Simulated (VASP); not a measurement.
# LuC2 (I4/mmm) in VASP: single point with PBEsol

Aim: the single point of LuC2 with PBEsol.

All numbers are computed with VASP 6.6.1; they aren't measurements. Logs are shortened: lines on timing, memory, paths and dates and some standing lists are left out, and cuts for length are marked.

### 1 The cell of the first run

It takes space group I4/mmm (No. 139, tetragonal). Conventional cell: a = 3.566 Å, b = 3.566 Å, c = 6.058 Å, α = 90.00°, β = 90.00°, γ = 90.00°. Within 3.1 Å of Lu (site symmetry 4/mmm) lie 10 C at 2.38 to 2.60 Å. C (site symmetry 4mm) has 1 C at 1.31 Å within 1.8 Å.

### 2 Single point, PBEsol

POSCAR

```
LuC2
1.0
   -1.7829560000      1.7829560000      3.0289500000
    1.7829560000     -1.7829560000      3.0289500000
    1.7829560000      1.7829560000     -3.0289500000
Lu C
1 2
Direct
    0.0000000000      0.0000000000      0.0000000000
    0.6079370000      0.6079370000      0.0000000000
    0.3920630000      0.3920630000      0.0000000000
```

INCAR.step1

```
PREC = Accurate
ENCUT = 520
EDIFF = 1E-6
ISMEAR = -1
SIGMA = 0.15
LREAL = F
LASPH = T
NELM = 120
ALGO = Normal
ISIF = 2
LWAVE = F
LCHARG = T
GGA = PS
NBANDS = 24
GGA_COMPAT = F
NEDOS = 2001
LORBIT = 11
```

KPOINTS.step1

```
regular mesh
0
Gamma
  8 8 8
```

INCAR.step2

```
PREC = Accurate
ENCUT = 520
EDIFF = 1E-6
ISMEAR = -5
SIGMA = 0.15
LREAL = F
LASPH = T
NELM = 120
ALGO = Normal
ISIF = 2
LWAVE = F
LCHARG = F
GGA = PS
LORBIT = 11
NEDOS = 2001
ICHARG = 11
GGA_COMPAT = F
```

KPOINTS.step2

```
regular mesh
0
Gamma
  12 12 12
```

Potentials or basis: VASP PAW PBE potentials, release 64 (Lu, C).

Launch:

```sh
> cat potpaw_PBE.64/Lu/POTCAR potpaw_PBE.64/C/POTCAR > POTCAR
> cp INCAR.step1 INCAR
> cp KPOINTS.step1 KPOINTS
> mpirun -np 1 vasp_std > vasp.out
> cp INCAR.step2 INCAR
> cp KPOINTS.step2 KPOINTS
> mpirun -np 1 vasp_std > vasp.out
```

OUTCAR:

```text
PREC = Accurate
   ENCUT = 520
   EDIFF = 1E-6
   ISMEAR = -5
   LREAL = F
   LASPH = T
   NELM = 120
   ISIF = 2
   GGA = PS
   LORBIT = 11
   ICHARG = 11

 ion  position               nearest neighbor table
   1  0.000  0.000  0.000-   2 2.38   3 2.38   2 2.60   3 2.60   2 2.60   2 2.60   2 2.60   3 2.60
                             3 2.60   3 2.60
   2  0.608  0.608  0.000-   3 1.31   1 2.38   1 2.60   1 2.60   1 2.60   1 2.60
   3  0.392  0.392  0.000-   2 1.31   1 2.38   1 2.60   1 2.60   1 2.60   1 2.60

  LATTYP: Found a body centered tetragonal cell.
 ALAT       =     3.5659120000
 C/A-ratio  =     1.6988360902

  Lattice vectors:

 A1 = (  -1.7829560000,   1.7829560000,   3.0289500000)
 A2 = (   1.7829560000,  -1.7829560000,   3.0289500000)
 A3 = (   1.7829560000,   1.7829560000,  -3.0289500000)

Analysis of symmetry for initial positions (statically):
=====================================================================
 Subroutine PRICEL returns:
 Original cell was already a primitive cell.

 Routine SETGRP: Setting up the symmetry group for a
 body centered tetragonal supercell.

 Subroutine GETGRP returns: Found 16 space group operations
 (whereof 16 operations were pure point group operations)
 out of a pool of 16 trial point group operations.

The static configuration has the point symmetry D_4h.

Analysis of symmetry for dynamics (positions and initial velocities):
=====================================================================
 Subroutine PRICEL returns:
 Original cell was already a primitive cell.

 Routine SETGRP: Setting up the symmetry group for a
 body centered tetragonal supercell.

 Subroutine GETGRP returns: Found 16 space group operations
 (whereof 16 operations were pure point group operations)
 out of a pool of 16 trial point group operations.

The dynamic configuration has the point symmetry D_4h.

 Subroutine INISYM returns: Found 16 space group operations
 (whereof 16 operations are pure point group operations),
 and found     1 'primitive' translations

----------------------------------------------------------------------------------------

                                     Primitive cell

  volume of cell :      38.5153

  direct lattice vectors                    reciprocal lattice vectors
    -1.782956000  1.782956000  3.028950000     0.000000000  0.280433168  0.165073705
     1.782956000 -1.782956000  3.028950000     0.280433168  0.000000000  0.165073705
     1.782956000  1.782956000 -3.028950000     0.280433168  0.280433168  0.000000000

  length of vectors
     3.941116885  3.941116885  3.941116885     0.325410648  0.325410648  0.396592390

  position of ions in fractional coordinates (direct lattice)
     0.000000000  0.000000000  0.000000000
     0.607937000  0.607937000  0.000000000
     0.392063000  0.392063000  0.000000000

  ion indices of the primitive-cell ions
   primitive index   ion index
                 1           1
                 2           2
                 3           3

----------------------------------------------------------------------------------------

 KPOINTS: regular mesh

Automatic generation of k-mesh.
 Grid dimensions read from file:
 generate k-points for:   12   12   12

 Generating k-lattice:

  Cartesian coordinates                     Fractional coordinates (reciprocal lattice)
     0.000000000  0.023369431  0.013756142     0.083333333 -0.000000000  0.000000000
     0.023369431  0.000000000  0.013756142    -0.000000000  0.083333333  0.000000000
     0.023369431  0.023369431  0.000000000     0.000000000  0.000000000  0.083333333

  Length of vectors
     0.027117554  0.027117554  0.033049366

  Shift w.r.t. Gamma in fractional coordinates (k-lattice)
     0.000000000  0.000000000  0.000000000

 TETIRR: Found   2206 inequivalent tetrahedra from    10368

 Subroutine IBZKPT returns following result:
 ===========================================

 Found    163 irreducible k-points:

 Following reciprocal coordinates:
            Coordinates               Weight
  0.000000  0.000000  0.000000      1.000000
  0.083333 -0.000000  0.000000      8.000000
  0.166667 -0.000000  0.000000      8.000000
  0.250000 -0.000000  0.000000      8.000000
  0.333333 -0.000000  0.000000      8.000000
  0.416667  0.000000  0.000000      8.000000
[... 16 lines left out ...]
  0.500000  0.166667  0.000000     16.000000
 -0.416667  0.166667  0.000000     16.000000
 [... further k-points ...]
   k-points           NKPTS =    163   k-points in BZ     NKDIM =    163   number of bands    NBANDS=     20
   number of dos      NEDOS =   2001   number of ions     NIONS =      3
   total plane-waves  NPLWV =  27000
   dimension x,y,z NGX =    30 NGY =   30 NGZ =   30
   dimension x,y,z NGXF=    60 NGYF=   60 NGZF=   60
   ions per type =               1   2
   NGX,Y,Z   is equivalent  to a cutoff of  12.65, 12.65, 12.65 a.u.
   NGXF,Y,Z  is equivalent  to a cutoff of  25.31, 25.31, 25.31 a.u.
 SYSTEM =  unknown system
   PREC   = accura    normal or accurate (medium, high low for compatibility)
   ISTART =      0    job   : 0-new  1-cont  2-samecut
   ICHARG =     11    charge: 1-file 2-atom 10-const
   ISPIN  =      1    spin polarized calculation?
   LNONCOLLINEAR =      F non collinear calculations
   LSORBIT =      F    spin-orbit coupling
   LASPH  =      T    aspherical Exc in radial PAW
   ENCUT  =  520.0 eV  38.22 Ry    6.18 a.u.   7.33  7.33  7.33*2*pi/ulx,y,z
   NELM   =    120;   NELMIN=  2; NELMDL=  0     # of ELM steps
   EDIFF  = 0.1E-05   stopping-criterion for ELM
   LREAL  =      F    real-space projection
   EDIFFG = 0.1E-04   stopping-criterion for IOM
   NSW    =      0    number of steps for IOM
   IBRION =     -1    ionic relax: 0-MD 1-quasi-New 2-CG
   NFREE  =      0    steps in history (QN), initial steepest desc. (CG)
   ISIF   =      2    stress and relaxation
   ISYM   =      2    0-nonsym 1-usesym 2-fastsym
   POTIM  = 0.5000    time-step for ionic-motion
   TEBEG  =    0.0;   TEEND  =   0.0 temperature during run
   PSTRESS=    0.0 pullay stress
   NELECT =      33.0000    total number of electrons
   NUPDOWN=      -1.0000    fix difference up-down
   EMIN   =  10.00;   EMAX   =-10.00  energy-range for DOS
   EFERMI =   0.00;   METHOD = LEGACY
   ISMEAR =    -5;   SIGMA  =   0.15  broadening in eV -4-tet -1-fermi 0-gaus
   EFERMI_NEDOS =   21; number of points for ismear=-14 and -15
   IALGO  =     38    algorithm
   IMIX   =      4    mixing-type and parameters
     AMIX     =   0.40;   BMIX     =  1.00
     AMIX_MAG =   1.60;   BMIX_MAG =  1.00
  volume/ion in A,a.u.               =      12.84        86.64
  Fermi-wavevector in a.u.,A,eV,Ry     =   1.554897  2.938330 32.894880  2.417705
  Thomas-Fermi vector in A             =   2.658917
   LORBIT       =     11    0 simple, 1 ext, 2 COOP (PROOUT), +10 PAW based schemes
   GGA     = PS    functional components
   LHFCALC =     F    Hartree Fock is set to
   AEXX    =    0.0000 exact exchange contribution
   IVDW    =     0    specifies the selected vdW correction
   LEPSILON=     F    determine dielectric tensor
   LRPA    =     F    only Hartree local field effects (RPA)
 non-spin polarized calculation
 Fermi weights with tetrahedron method with Bloechl corrections
  energy-cutoff  :      520.00
  volume of cell :       38.52
 maximum number of plane-waves:      1056
 NGX is ok and might be reduce to    30

 number of electron      32.9999992 magnetization

 Free energy of the ion-electron system (eV)
  ---------------------------------------------------
  ext. energy  EPLUGINS =         0.00000000
  ---------------------------------------------------
  free energy    TOTEN  =       -24.71204020 eV

  energy without entropy =      -24.71204020  energy(sigma->0) =      -24.71204020

 E-fermi :   4.5018     XC(G=0): -11.8815

 val. band max:        4.5363033797   @ k =  -0.0833  -0.1667   0.0833
 cond. band min:       4.1721532141   @ k =   0.2500   0.2500   0.2500
 fundamental gap:     -0.3641501656
 Fermi energy:         4.5018074109

 k-point     1 :       0.0000    0.0000    0.0000
  band No.  band energies     occupation
      1     -51.7238      2.00000
      2     -22.4211      2.00000
      3     -22.4211      2.00000
      4     -22.1872      2.00000
      5     -11.5800      2.00000
      6      -1.8731      2.00000
[... 12 lines left out ...]
     19       4.9569      0.00000
     20       7.0021      0.00000

 k-point     2 :       0.0833   -0.0000    0.0000
  band No.  band energies     occupation
      1     -51.7230      2.00000
      2     -22.4421      2.00000
      3     -22.4204      2.00000
      4     -22.1929      2.00000
      5     -11.5121      2.00000
      6      -2.0595      2.00000
[... 12 lines left out ...]
     19       5.1512      0.00000
     20       7.3068      0.00000

 k-point     3 :       0.1667   -0.0000    0.0000
  band No.  band energies     occupation
      1     -51.7211      2.00000
      2     -22.5000      2.00000
      3     -22.4186      2.00000
      4     -22.2073      2.00000
      5     -11.3234      2.00000
      6      -2.4458      2.00000
[... 12 lines left out ...]
     19       5.6522      0.00000
     20       8.0976      0.00000

 k-point     4 :       0.2500   -0.0000    0.0000
  band No.  band energies     occupation
      1     -51.7185      2.00000
      2     -22.5791      2.00000
      3     -22.4161      2.00000
      4     -22.2250      2.00000
      5     -11.0564      2.00000
      6      -2.8934      2.00000
[... 12 lines left out ...]
     19       6.3884      0.00000
     20       9.0888      0.00000

 k-point     5 :       0.3333   -0.0000    0.0000
  band No.  band energies     occupation
      1     -51.7158      2.00000
      2     -22.6573      2.00000
      3     -22.4135      2.00000
      4     -22.2414      2.00000
      5     -10.7762      2.00000
      6      -3.3204      2.00000
[... 12 lines left out ...]
     19       7.3091      0.00000
     20       9.3534      0.00000

 k-point     6 :       0.4167    0.0000    0.0000
  band No.  band energies     occupation
      1     -51.7138      2.00000
      2     -22.7137      2.00000
      3     -22.4116      2.00000
      4     -22.2529      2.00000
      5     -10.5601      2.00000
      6      -3.6345      2.00000
[... 12 lines left out ...]
     19       8.2231      0.00000
     20       8.5732      0.00000

 k-point     7 :       0.5000   -0.0000    0.0000
  band No.  band energies     occupation
      1     -51.7131      2.00000
      2     -22.7342      2.00000
      3     -22.4109      2.00000
      4     -22.2570      2.00000
      5     -10.4782      2.00000
      6      -3.7511      2.00000
[... 12 lines left out ...]
     19       8.0769      0.00000
     20       8.7240      0.00000
[... 277 lines left out ...]
 k-point    20 :       0.2500    0.1667    0.0000
  band No.  band energies     occupation
      1     -51.7155      2.00000
      2     -22.5797      2.00000
      3     -22.4888      2.00000
      4     -22.2510      2.00000
      5     -10.8749      2.00000
      6      -3.2901      2.00000
[... 12 lines left out ...]
     19       7.0348      0.00000
     20       8.5933      0.00000

 k-point    21 :       0.3333    0.1667    0.0000
  band No.  band energies     occupation
      1     -51.7132      2.00000
      2     -22.6483      2.00000
      3     -22.4830      2.00000
      4     -22.2605      2.00000
      5     -10.7009      2.00000
      6      -3.4241      2.00000
[... 12 lines left out ...]
     19       7.6503      0.00000
     20       8.7415      0.00000

 k-point    22 :       0.4167    0.1667    0.0000
  band No.  band energies     occupation
      1     -51.7117      2.00000
      2     -22.6959      2.00000
      3     -22.4757      2.00000
      4     -22.2630      2.00000
      5     -10.5963      2.00000
      6      -3.4345      2.00000
[... 12 lines left out ...]
     19       8.5287      0.00000
     20       9.6044      0.00000

 k-point    23 :       0.5000    0.1667    0.0000
  band No.  band energies     occupation
      1     -51.7114      2.00000
      2     -22.7103      2.00000
      3     -22.4703      2.00000
      4     -22.2573      2.00000
      5     -10.5907      2.00000
      6      -3.3031      2.00000
[... 12 lines left out ...]
     19       9.0889      0.00000
     20       9.3044      0.00000

 k-point    24 :      -0.4167    0.1667    0.0000
  band No.  band energies     occupation
      1     -51.7124      2.00000
      2     -22.6880      2.00000
      3     -22.4683      2.00000
      4     -22.2445      2.00000
      5     -10.6848      2.00000
      6      -3.0394      2.00000
[... 12 lines left out ...]
     19       8.7108      0.00000
     20       8.8361      0.00000

 [... further k-points ...]

------------------------ aborting loop because EDIFF is reached ----------------------------------------

  FORCE on cell =-STRESS in cart. coord.  units (eV):
  Direction    XX          YY          ZZ          XY          YZ          ZX
  --------------------------------------------------------------------------------------
  -------------------------------------------------------------------------------------
  Total       -1.0263295     -1.0263295     -1.2798465      0.0000000     -0.0000000      0.0000000
  in kB      -42.6937251    -42.6937251    -53.2396416      0.0000000     -0.0000000      0.0000000
  external PRESSURE =     -46.2090306 kB  Pullay stress =       0.0000000 kB

 VOLUME and BASIS-vectors are now :
 -----------------------------------------------------------------------------
  energy-cutoff  :      520.00
  volume of cell :       38.52
      direct lattice vectors                 reciprocal lattice vectors
    -1.782956000  1.782956000  3.028950000     0.000000000  0.280433168  0.165073705
     1.782956000 -1.782956000  3.028950000     0.280433168  0.000000000  0.165073705
     1.782956000  1.782956000 -3.028950000     0.280433168  0.280433168  0.000000000

 POSITION                                       TOTAL-FORCE (eV/Angst)
 -----------------------------------------------------------------------------------
      0.00000      0.00000      0.00000         0.000000      0.000000     -0.000000
      0.00000      0.00000      3.68282        -0.000000     -0.000000      0.154374
      0.00000      0.00000      2.37508         0.000000      0.000000     -0.154374
 -----------------------------------------------------------------------------------
    total drift:                               -0.000000      0.000000     -0.000000

  FREE ENERGIE OF THE ION-ELECTRON SYSTEM (eV)
  ---------------------------------------------------
  free  energy   TOTEN  =       -24.7120402028 eV

  energy  without entropy=      -24.7120402028  energy(sigma->0) =      -24.71204020

 total charge

# of ion       s       p       d       f       tot
--------------------------------------------------
    1        2.194   6.108   0.927  14.033  23.262
    2        0.910   1.580   0.000   0.000   2.490
    3        0.910   1.580   0.000   0.000   2.490
--------------------------------------------------
tot          4.014   9.269   0.927  14.033  28.242
```

It took 2.4 min on 1 thread of Intel Xeon (Emerald Rapids), shared host; peak memory 0.27 GiB.

Results:

```yaml
Valence_electrons_inside_the_program's_atomic_spheres: Lu 23.26; C 2.49
```

Levels at points of the mesh, in eV from the Fermi level:
| k point | band 14 | band 15 | band 16 | band 17 | band 18 | band 19 |
| --- | --- | --- | --- | --- | --- | --- |
| (0.00, 0.00, 0.00) | -3.90 | -3.00 | -3.00 | -0.72 | -0.72 | 0.46 |
| (0.50, 0.00, 0.00) | -4.94 | -4.92 | -3.40 | 2.06 | 2.96 | 3.58 |
| (0.50, 0.50, 0.00) | -4.53 | -4.37 | -3.85 | -3.26 | 2.64 | 4.90 |
| (0.50, 0.50, 0.50) | -3.82 | -3.82 | -2.80 | -0.97 | 2.99 | 4.14 |

Caveat: the PAW data sets were made with another functional, which shifts forces and pressure a little; spin-orbit coupling is left out, which moves the levels of the heavy elements; an odd number of electrons without spin polarisation forces a metal; a magnetic or distorted state may lie lower.
